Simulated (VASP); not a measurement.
# CaAs2Pd2 with rev-vdW-DF2: from relaxation to properties, part 3 of 6

What structure and properties does rev-vdW-DF2 give CaAs2Pd2, and how near are they to the measured ones? The start is a computed cell from the Materials Project.

VASP 6.6.1; rev-vdW-DF2; plane waves and PAW (Ca_sv, As, Pd).

So far. Step 2 (Full relaxation (rev-vdW-DF2)): It ends with a largest force of 0.005 eV/Å and a pressure of 0.01 GPa. Step 3 (Density, ELF and potential (rev-vdW-DF2)): In this run the pressure is 0.02 GPa, small enough to go on.

**4. Band structure (rev-vdW-DF2)**

Levels along the symmetry lines show where the bands peak and cross; KPOINTS_OPT computes them in the converged potential.

File INCAR:

```
SYSTEM = CaAs2Pd2
PREC = Accurate
ENCUT = 400
EDIFF = 1E-06
NELM = 100
ISMEAR = 1
SIGMA = 0.2
LREAL = .FALSE.
ALGO = Normal
GGA = MK
AGGAC = 0
LUSE_VDW = .TRUE.
PARAM1 = 0.1234
PARAM2 = 0.711357
ZAB_VDW = -1.8867
LASPH = .TRUE.
NBANDS = 35
LORBIT = 11
LWAVE = .FALSE.
LCHARG = .FALSE.
KPAR = 4
```

File POSCAR:

```
CaAs2Pd2
1.0
   -2.1586138166      2.1586138166      5.1143084245
    2.1586138166     -2.1586138166      5.1143084245
    2.1586138166      2.1586138166     -5.1143084245
Ca As Pd
1 2 2
Direct
    0.0000000000      0.0000000000      0.0000000000
    0.3790456275      0.3790456275      0.0000000000
    0.6209543725      0.6209543725      0.0000000000
    0.7500000000      0.2500000000      0.5000000000
    0.2500000000      0.7500000000      0.5000000000
```

File KPOINTS:

```
Automatic mesh
0
Gamma
7 7 7
0 0 0
```

File KPOINTS_OPT:

```
Line mode
16
Line-mode
Reciprocal
  0.00000000   0.00000000   0.00000000 GAMMA
  0.50000000  -0.50000000   0.00000000 X

  0.50000000  -0.50000000   0.00000000 X
  0.50000000  -0.50000000   0.08907300 Y

  0.50000000  -0.50000000   0.08907300 Y
  0.29453650  -0.29453650   0.29453650 S

  0.29453650  -0.29453650   0.29453650 S
  0.00000000   0.00000000   0.00000000 GAMMA

  0.00000000   0.00000000   0.00000000 GAMMA
  0.50000000   0.50000000  -0.50000000 Z

  0.50000000   0.50000000  -0.50000000 Z
  0.70546350   0.29453650  -0.29453650 S1

  0.70546350   0.29453650  -0.29453650 S1
  0.50000000   0.00000000   0.00000000 N

  0.50000000   0.00000000   0.00000000 N
  0.75000000  -0.25000000  -0.25000000 P

  0.75000000  -0.25000000  -0.25000000 P
  0.91092700   0.08907300  -0.50000000 Y1

  0.91092700   0.08907300  -0.50000000 Y1
  0.50000000   0.50000000  -0.50000000 Z

  0.50000000  -0.50000000   0.00000000 X
  0.75000000  -0.25000000  -0.25000000 P
```

PAW data sets: Ca_sv, As and Pd (PBE family, release 64).

Launch:

```
> mpirun -np 4 vasp_std
```

The program printed:

```text
[banner, memory and clock lines left out]
running    4 mpi-ranks, on    1 nodes
 distrk:  each k-point on    1 cores,    4 groups
 distr:  one band on    1 cores,    1 groups

 POSCAR found type information on POSCAR CaAsPd
 POSCAR found :  3 types and       5 ions
 [... a notice as in an earlier step ...]

 [... a notice as in an earlier step ...]

 LDA part: xc-table for (Slater+PW92), standard interpolation
 POSCAR, INCAR and KPOINTS ok, starting setup
 FFT: planning ... GRIDC
 FFT: planning ... GRID_SOFT
 FFT: planning ... GRID
 WAVECAR not read
 entering main loop
       N       E                     dE             d eps       ncg     rms          rms(c)
DAV:   1     0.241625702982E+03    0.24163E+03   -0.15919E+04  2800   0.877E+02
DAV:   2    -0.608539099270E+01   -0.24771E+03   -0.23607E+03  3167   0.243E+02
DAV:   3    -0.157209335298E+02   -0.96355E+01   -0.94871E+01  3516   0.467E+01
DAV:   4    -0.160551467215E+02   -0.33421E+00   -0.33278E+00  4104   0.652E+00
DAV:   5    -0.160577506710E+02   -0.26039E-02   -0.26037E-02  3309   0.645E-01    0.111E+01
DAV:   6    -0.157285575059E+02    0.32919E+00   -0.20541E+00  3095   0.990E+00    0.635E+00
DAV:   7    -0.156056781676E+02    0.12288E+00   -0.42748E-01  3030   0.498E+00    0.366E+00
DAV:   8    -0.155772874317E+02    0.28391E-01   -0.52724E-02  3204   0.149E+00    0.317E-01
DAV:   9    -0.155763041642E+02    0.98327E-03   -0.49618E-03  3491   0.441E-01    0.145E-01
DAV:  10    -0.155763858241E+02   -0.81660E-04   -0.98412E-04  3512   0.190E-01    0.692E-02
DAV:  11    -0.155764156544E+02   -0.29830E-04   -0.12818E-04  3412   0.620E-02    0.150E-02
DAV:  12    -0.155764150626E+02    0.59178E-06   -0.57497E-06  3272   0.151E-02
   1 F= -.15576415E+02 E0= -.15579361E+02  d E =0.883701E-02
 Start KPOINTS_OPT (optional k-point list driver)
k-point batch [1-40\176]
       N       E                     dE             ncg
DAV:   1     0.683344196999E+04   -0.29904E+05     2800
DAV:   2    -0.291653465943E+04   -0.97500E+04     3209
DAV:   3    -0.327405638716E+04   -0.35752E+03     3536
DAV:   4    -0.328738997339E+04   -0.13334E+02     4161
DAV:   5    -0.328747387677E+04   -0.83903E-01     3320
DAV:   6    -0.328747548998E+04   -0.16132E-02     4116
DAV:   7    -0.328747550148E+04   -0.11498E-04     3252
DAV:   8    -0.328747550184E+04   -0.36213E-06     2676
[...]
k-point batch [161-176\176]
       N       E                     dE             ncg
DAV:   1     0.253469194142E+05   -0.16291E+05     1120
DAV:   2     0.214864796920E+05   -0.38604E+04     1281
DAV:   3     0.213551341146E+05   -0.13135E+03     1397
DAV:   4     0.213502461017E+05   -0.48880E+01     1704
DAV:   5     0.213502124215E+05   -0.33680E-01     1362
DAV:   6     0.213502118366E+05   -0.58496E-03     1637
DAV:   7     0.213502118319E+05   -0.46241E-05     1357
DAV:   8     0.213502118318E+05   -0.16149E-06     1122
```

The job ended after 4.2 min (4 MPI ranks of AMD EPYC 7R43, shared host; peak memory 2.4 GiB).

From OUTCAR (step 4):

```text
The static configuration has the point symmetry D_4h.

 Found     40 irreducible k-points:

   k-points           NKPTS =     40   k-points in BZ     NKDIM =     40   number of bands    NBANDS=     35

   NELECT =      40.0000    total number of electrons

 E-fermi :   6.7912

 k-point     1 :       0.0000    0.0000    0.0000
  band No.  band energies     occupation
    ...
     15       4.2332      2.00000
     16       4.6044      2.00000
     17       5.4760      2.00000
     18       5.4760      2.00000
     19       5.4932      2.00000
     20       7.2750     -0.00330
     21       7.2750     -0.00330
     22       7.6086     -0.00000
     23       8.3489     -0.00000
     24      10.1161     -0.00000
    ...

 k-point     2 :       0.1429   -0.0000    0.0000
  band No.  band energies     occupation
    ...
     16       4.4722      2.00000
     17       4.8713      2.00000
     18       5.0046      2.00000
     19       6.1058      2.00001
     20       6.6095      2.02563
     21       7.2174     -0.01023
     22       8.2141     -0.00000
     23       9.0264     -0.00000
     24      10.3260     -0.00000
     25      10.4280     -0.00000
    ...

Total vdW correction in eV:      6.9331790

  Total        0.0130104      0.0130104     -0.0564412      0.0000000      0.0000000      0.0000000
  in kB        0.2186774      0.2186774     -0.9486581      0.0000000      0.0000000      0.0000000
  external PRESSURE =      -0.1704344 kB  Pullay stress =       0.0000000 kB

 POSITION                                       TOTAL-FORCE (eV/Angst)
 -----------------------------------------------------------------------------------
      0.00000      0.00000      0.00000         0.000000      0.000000      0.000000
      0.00000      0.00000      3.87711        -0.000000     -0.000000      0.005062
      0.00000      0.00000      6.35150         0.000000      0.000000     -0.005062
      0.00000      2.15861      2.55715         0.000000      0.000000      0.000000
      2.15861      0.00000      2.55715         0.000000      0.000000      0.000000
 -----------------------------------------------------------------------------------
    total drift:                               -0.000000     -0.000000     -0.000000

  FREE ENERGIE OF THE ION-ELECTRON SYSTEM (eV)
  ---------------------------------------------------
  free  energy   TOTEN  =       -15.5764150626 eV

  energy  without entropy=      -15.5852520773  energy(sigma->0) =      -15.57936073

Total vdW correction in eV:      6.9332371

 total charge
# of ion       s       p       d       tot
------------------------------------------
    1        2.025   5.836   0.256   8.116
    2        1.224   1.464   0.079   2.767
    3        1.224   1.464   0.079   2.767
    4        0.443   0.491   8.640   9.574
    5        0.443   0.491   8.640   9.574
--------------------------------------------------
tot          5.360   9.745  17.695  32.799

[... 7 parts as in an earlier step ...]

[... 5 further parts left out ...]
```

Spin-orbit coupling is off here; it would split degenerate levels.

Numbers from this step:

- SCF cycles: 12
- bands: 35
- pressure: -0.01704 GPa

The electronic bands at the labelled points (eV, zero at the Fermi level; # counts the bands kept):

```
          point    #11    #12    #13    #14    #15   #16   #17   #18
              Γ  -1.32  -1.32  -1.30   0.48   0.48  0.82  1.56  3.32
0.53 of the way  -2.41  -2.11  -1.24  -0.68  -0.49  2.76  3.00  3.56
              X  -2.49  -2.31  -1.22  -1.06  -0.72  1.03  3.30  3.89
0.53 of the way  -2.52  -2.20  -1.10  -1.06  -0.73  1.08  3.40  3.86
              Y  -2.53  -1.96  -1.05  -0.84  -0.73  1.20  3.55  3.88
0.47 of the way  -2.60  -1.39  -0.83  -0.64   0.25  1.93  3.01  3.20
              S  -2.87  -0.79  -0.61  -0.57   1.75  2.36  2.52  2.71
0.47 of the way  -2.57  -2.18  -0.79  -0.11   0.27  2.16  2.97  3.23
              Γ  -1.32  -1.32  -1.30   0.48   0.48  0.82  1.56  3.32
0.47 of the way  -1.54  -1.54  -1.30   1.12   1.31  1.31  1.61  3.25
              Z  -1.65  -1.30  -0.33   0.58   1.42  1.80  2.52  2.52
0.53 of the way  -2.20  -0.89  -0.18   0.18   1.83  2.17  2.40  2.62
             S1  -2.87  -0.79  -0.61  -0.57   1.75  2.36  2.52  2.71
0.47 of the way  -2.89  -1.50  -0.55  -0.03   1.56  1.87  2.66  2.71
              N  -2.79  -1.91  -0.52   0.50   1.30  1.47  2.65  2.85
0.53 of the way  -2.70  -1.89  -1.29  -0.32  -0.29  1.21  3.51  3.87
              P  -2.50  -1.90  -1.90  -0.78  -0.78  0.76  3.71  3.94
0.47 of the way  -2.51  -2.13  -1.45  -0.87  -0.72  0.91  3.62  3.90
             Y1  -2.53  -1.96  -1.05  -0.84  -0.73  1.20  3.55  3.88
0.47 of the way  -2.52  -1.02  -0.43  -0.07   0.97  2.12  2.61  2.85
              Z  -1.65  -1.30  -0.33   0.58   1.42  1.80  2.52  2.52
      jump to X  -2.49  -2.31  -1.22  -1.06  -0.72  1.03  3.30  3.89
0.47 of the way  -2.49  -2.21  -1.48  -0.91  -0.73  0.90  3.52  3.92
              P  -2.50  -1.90  -1.90  -0.78  -0.78  0.76  3.71  3.94
```

Of the projections kept (Ca, As, Pd), the largest for each band there; the rest of the weight can lie on other orbitals:

```
point      #11      #12      #13      #14      #15      #16      #17      #18
    Γ  Pd 0.68  Pd 0.68  Pd 1.00  Pd 0.58  Pd 0.58  Ca 0.73  As 0.49  Ca 0.95
    X  Pd 0.99  Pd 0.86  Pd 0.56  Pd 0.93  Pd 0.90  As 0.60  Ca 0.46  Ca 0.97
    Y  Pd 0.99  Pd 0.81  Pd 0.93  Pd 0.61  Pd 0.85  As 0.55  Ca 0.54  Ca 0.87
    S  Pd 0.99  Pd 0.74  Pd 0.69  Pd 0.72  Pd 0.50  Ca 0.44  Pd 0.56  Ca 0.67
    Γ  Pd 0.68  Pd 0.68  Pd 1.00  Pd 0.58  Pd 0.58  Ca 0.73  As 0.49  Ca 0.95
    Z  Pd 0.84  Pd 1.00  As 0.47  Pd 0.52  Pd 0.56  Pd 0.51  Pd 0.48  Pd 0.48
```

There is no gap at this level.

**5. Density of states (rev-vdW-DF2)**

Here the states are counted by energy and projected on the atoms. The mesh is finer than in the run before.

INCAR, as its differences from that of step 4:

```diff
@@ -5,3 +5,3 @@
 NELM = 100
-ISMEAR = 1
+ISMEAR = -5
 SIGMA = 0.2
@@ -21 +21,2 @@
 KPAR = 4
+NEDOS = 2001
```

POSCAR is that of step 4.

File KPOINTS:

```
Automatic mesh
0
Gamma
11 11 11
0 0 0
```

Launch:

```
> mpirun -np 4 vasp_std
```

The program printed:

```text
[... set-up lines as in an earlier step ...]
 entering main loop
       N       E                     dE             d eps       ncg     rms          rms(c)
DAV:   1     0.238413268436E+03    0.23841E+03   -0.15901E+04  8820   0.877E+02
DAV:   2    -0.633830354113E+01   -0.24475E+03   -0.23327E+03 10057   0.241E+02
DAV:   3    -0.157224322875E+02   -0.93841E+01   -0.92406E+01 10926   0.459E+01
DAV:   4    -0.160423368289E+02   -0.31990E+00   -0.31854E+00 12963   0.642E+00
DAV:   5    -0.160446503126E+02   -0.23135E-02   -0.23137E-02 10441   0.609E-01    0.111E+01
DAV:   6    -0.157177213032E+02    0.32693E+00   -0.20615E+00  9760   0.993E+00    0.637E+00
DAV:   7    -0.155923456372E+02    0.12538E+00   -0.43483E-01  9454   0.503E+00    0.368E+00
DAV:   8    -0.155637024626E+02    0.28643E-01   -0.53319E-02 10151   0.150E+00    0.325E-01
DAV:   9    -0.155626304725E+02    0.10720E-02   -0.51215E-03 10869   0.449E-01    0.146E-01
DAV:  10    -0.155627104893E+02   -0.80017E-04   -0.10348E-03 10965   0.195E-01    0.700E-02
DAV:  11    -0.155627382730E+02   -0.27784E-04   -0.12755E-04 10594   0.610E-02    0.147E-02
DAV:  12    -0.155627393270E+02   -0.10540E-05   -0.52366E-06 10404   0.140E-02    0.592E-03
DAV:  13    -0.155627392735E+02    0.53516E-07   -0.17907E-06  7793   0.912E-03
   1 F= -.15562739E+02 E0= -.15562739E+02  d E =0.000000E+00
 -----------------------------------------------------------------------------
|                                                                             |
|           W    W    AA    RRRRR   N    N  II  N    N   GGGG   !!!           |
|           W    W   A  A   R    R  NN   N  II  NN   N  G    G  !!!           |
|           W    W  A    A  R    R  N N  N  II  N N  N  G       !!!           |
|           W WW W  AAAAAA  RRRRR   N  N N  II  N  N N  G  GGG   !            |
|           WW  WW  A    A  R   R   N   NN  II  N   NN  G    G                |
|           W    W  A    A  R    R  N    N  II  N    N   GGGG   !!!           |
|                                                                             |
|     Tetrahedron method does not include variations of the Fermi             |
|     occupations, so forces and stress will be inaccurate. We suggest        |
|     using a different smearing scheme ISMEAR = 1 or 2 for metals in         |
|     relaxations.                                                            |
|                                                                             |
 -----------------------------------------------------------------------------
```

The job ended after 3.6 min (4 MPI ranks; peak memory 3 GiB; 14 min of CPU time).

From OUTCAR (step 5):

```text
   k-points           NKPTS =    126   k-points in BZ     NKDIM =    126   number of bands    NBANDS=     35

   NELECT =      40.0000    total number of electrons

 E-fermi :   6.8386

 k-point     1 :       0.0000    0.0000    0.0000
  band No.  band energies     occupation
    ...
     15       4.2329      2.00000
     16       4.6093      2.00000
     17       5.4773      2.00000
     18       5.4773      2.00000
     19       5.4970      2.00000
     20       7.2746     -0.73833
     21       7.2746      0.00000
     22       7.6052      0.00000
     23       8.3496      0.00000
     24      10.1109      0.00000
    ...

Total vdW correction in eV:      6.9336888

  Total        0.0406163      0.0406163     -0.0010200      0.0000000      0.0000000      0.0000000
  in kB        0.6826746      0.6826746     -0.0171441      0.0000000      0.0000000      0.0000000
  external PRESSURE =       0.4494017 kB  Pullay stress =       0.0000000 kB

 POSITION                                       TOTAL-FORCE (eV/Angst)
 -----------------------------------------------------------------------------------
      0.00000      0.00000      0.00000         0.000000      0.000000     -0.000000
      0.00000      0.00000      3.87711        -0.000000     -0.000000     -0.003120
      0.00000      0.00000      6.35150         0.000000      0.000000      0.003120
      0.00000      2.15861      2.55715         0.000000      0.000000     -0.000000
      2.15861      0.00000      2.55715         0.000000      0.000000     -0.000000
 -----------------------------------------------------------------------------------
    total drift:                                0.000000     -0.000000     -0.000000

  FREE ENERGIE OF THE ION-ELECTRON SYSTEM (eV)
  ---------------------------------------------------
  free  energy   TOTEN  =       -15.5627392735 eV

  energy  without entropy=      -15.5627392735  energy(sigma->0) =      -15.56273927

Total vdW correction in eV:      6.9336413

[... 6 parts as in an earlier step ...]

[... 10 further parts left out ...]
```

With tetrahedra the forces and stress of a metal are not exact derivatives of the energy.

Numbers from this step:

- SCF cycles: 13
- irreducible k-points: 126
- free energy (TOTEN): -15.56 eV
- Fermi energy: 6.839 eV
- pressure: 0.04494 GPa
- DOS at the Fermi level: 1.967 states/eV/cell

The density of states has structure finer than the step of the table below, so its rows give means over 1 eV, whole bins alone (the curve runs from -12.0 to 3.40 eV). Peaks (eV: height): total -4.9: 8.72, -4.1: 9.64, -3.7: 8.91, -2.8: 10.8; Pd d -4.1: 6.44, -3.7: 6.61, -3.3: 6.35, -2.8: 9.17; As p -5.7: 0.849, -5.4: 1.31, -4.9: 1.75, -4.3: 1.20; Pd p -10.5: 0.259, -4.9: 0.286, -4.3: 0.281, -3.6: 0.292.

States under -12.0 eV and over 3.4 eV are left out. Density of states against energy, zero at the Fermi level; means over each step; 7 of 9 lines; values in states/eV/cell:

```
energy (eV)    total    Pd d     As p    Pd p     Ca d     Pd s     As s
        -11     1.65   0.116   0.0334  0.0711  0.00204   0.0875    0.908
        -10    0.345  0.0317  0.00646  0.0207   2.1e-4  0.00303    0.199
         -9        0       0        0       0        0        0        0
         -8        0       0        0       0        0        0        0
         -7  0.00321  7.2e-4   8.1e-4  8.4e-6   2.7e-5   4.2e-4   1.3e-5
         -6     2.12   0.503    0.465  0.0443  0.00743    0.267  0.00717
         -5     4.15    1.71    0.850   0.130   0.0188    0.168  0.00954
         -4     6.35    4.12    0.629   0.199   0.0298   0.0868   0.0287
         -3     8.20    6.59    0.231   0.166   0.0343   0.0552   0.0275
         -2     2.80    1.85    0.171   0.131   0.0334   0.0312   0.0550
         -1     3.10    1.75    0.333   0.115   0.0756   0.0781   0.0416
          0     2.16   0.875    0.348   0.129   0.0968   0.0677   0.0462
          1     1.57   0.367    0.290   0.122    0.123   0.0521   0.0805
          2     2.05   0.303    0.272   0.102    0.289   0.0981    0.135
```

The finer mesh and the other smearing move the Fermi level by +0.05 eV from the 7×7×7 run, a small shift, which tests the Fermi level alone. Of the states within 0.3 eV of the Fermi level, the largest shares in the PAW spheres are Pd d 39 %, As p 17 % and Pd p 6 %. The rest lies in smaller channels or between the spheres.

[end of part 3 of 6]

[Lines on the potential files, build, host, timing and source positions are cut from VASP's logs without a mark.]

[Logs are printed without paths, hosts, clocks, repeated set-up lines and the standing remarks that a program may print on its own settings, such as how far it seeks lower states.]

[Hosts, paths, dates, database ids (printed as entryN), source tags and the programs' standing remarks are cut or masked in the printed files.]

[A measured line is paired with the nearest computed mode of its activity, which favours agreement.]

[In band tables of VASP the shares of atoms and orbitals are scaled to a sum of 1 inside the atoms' spheres.]
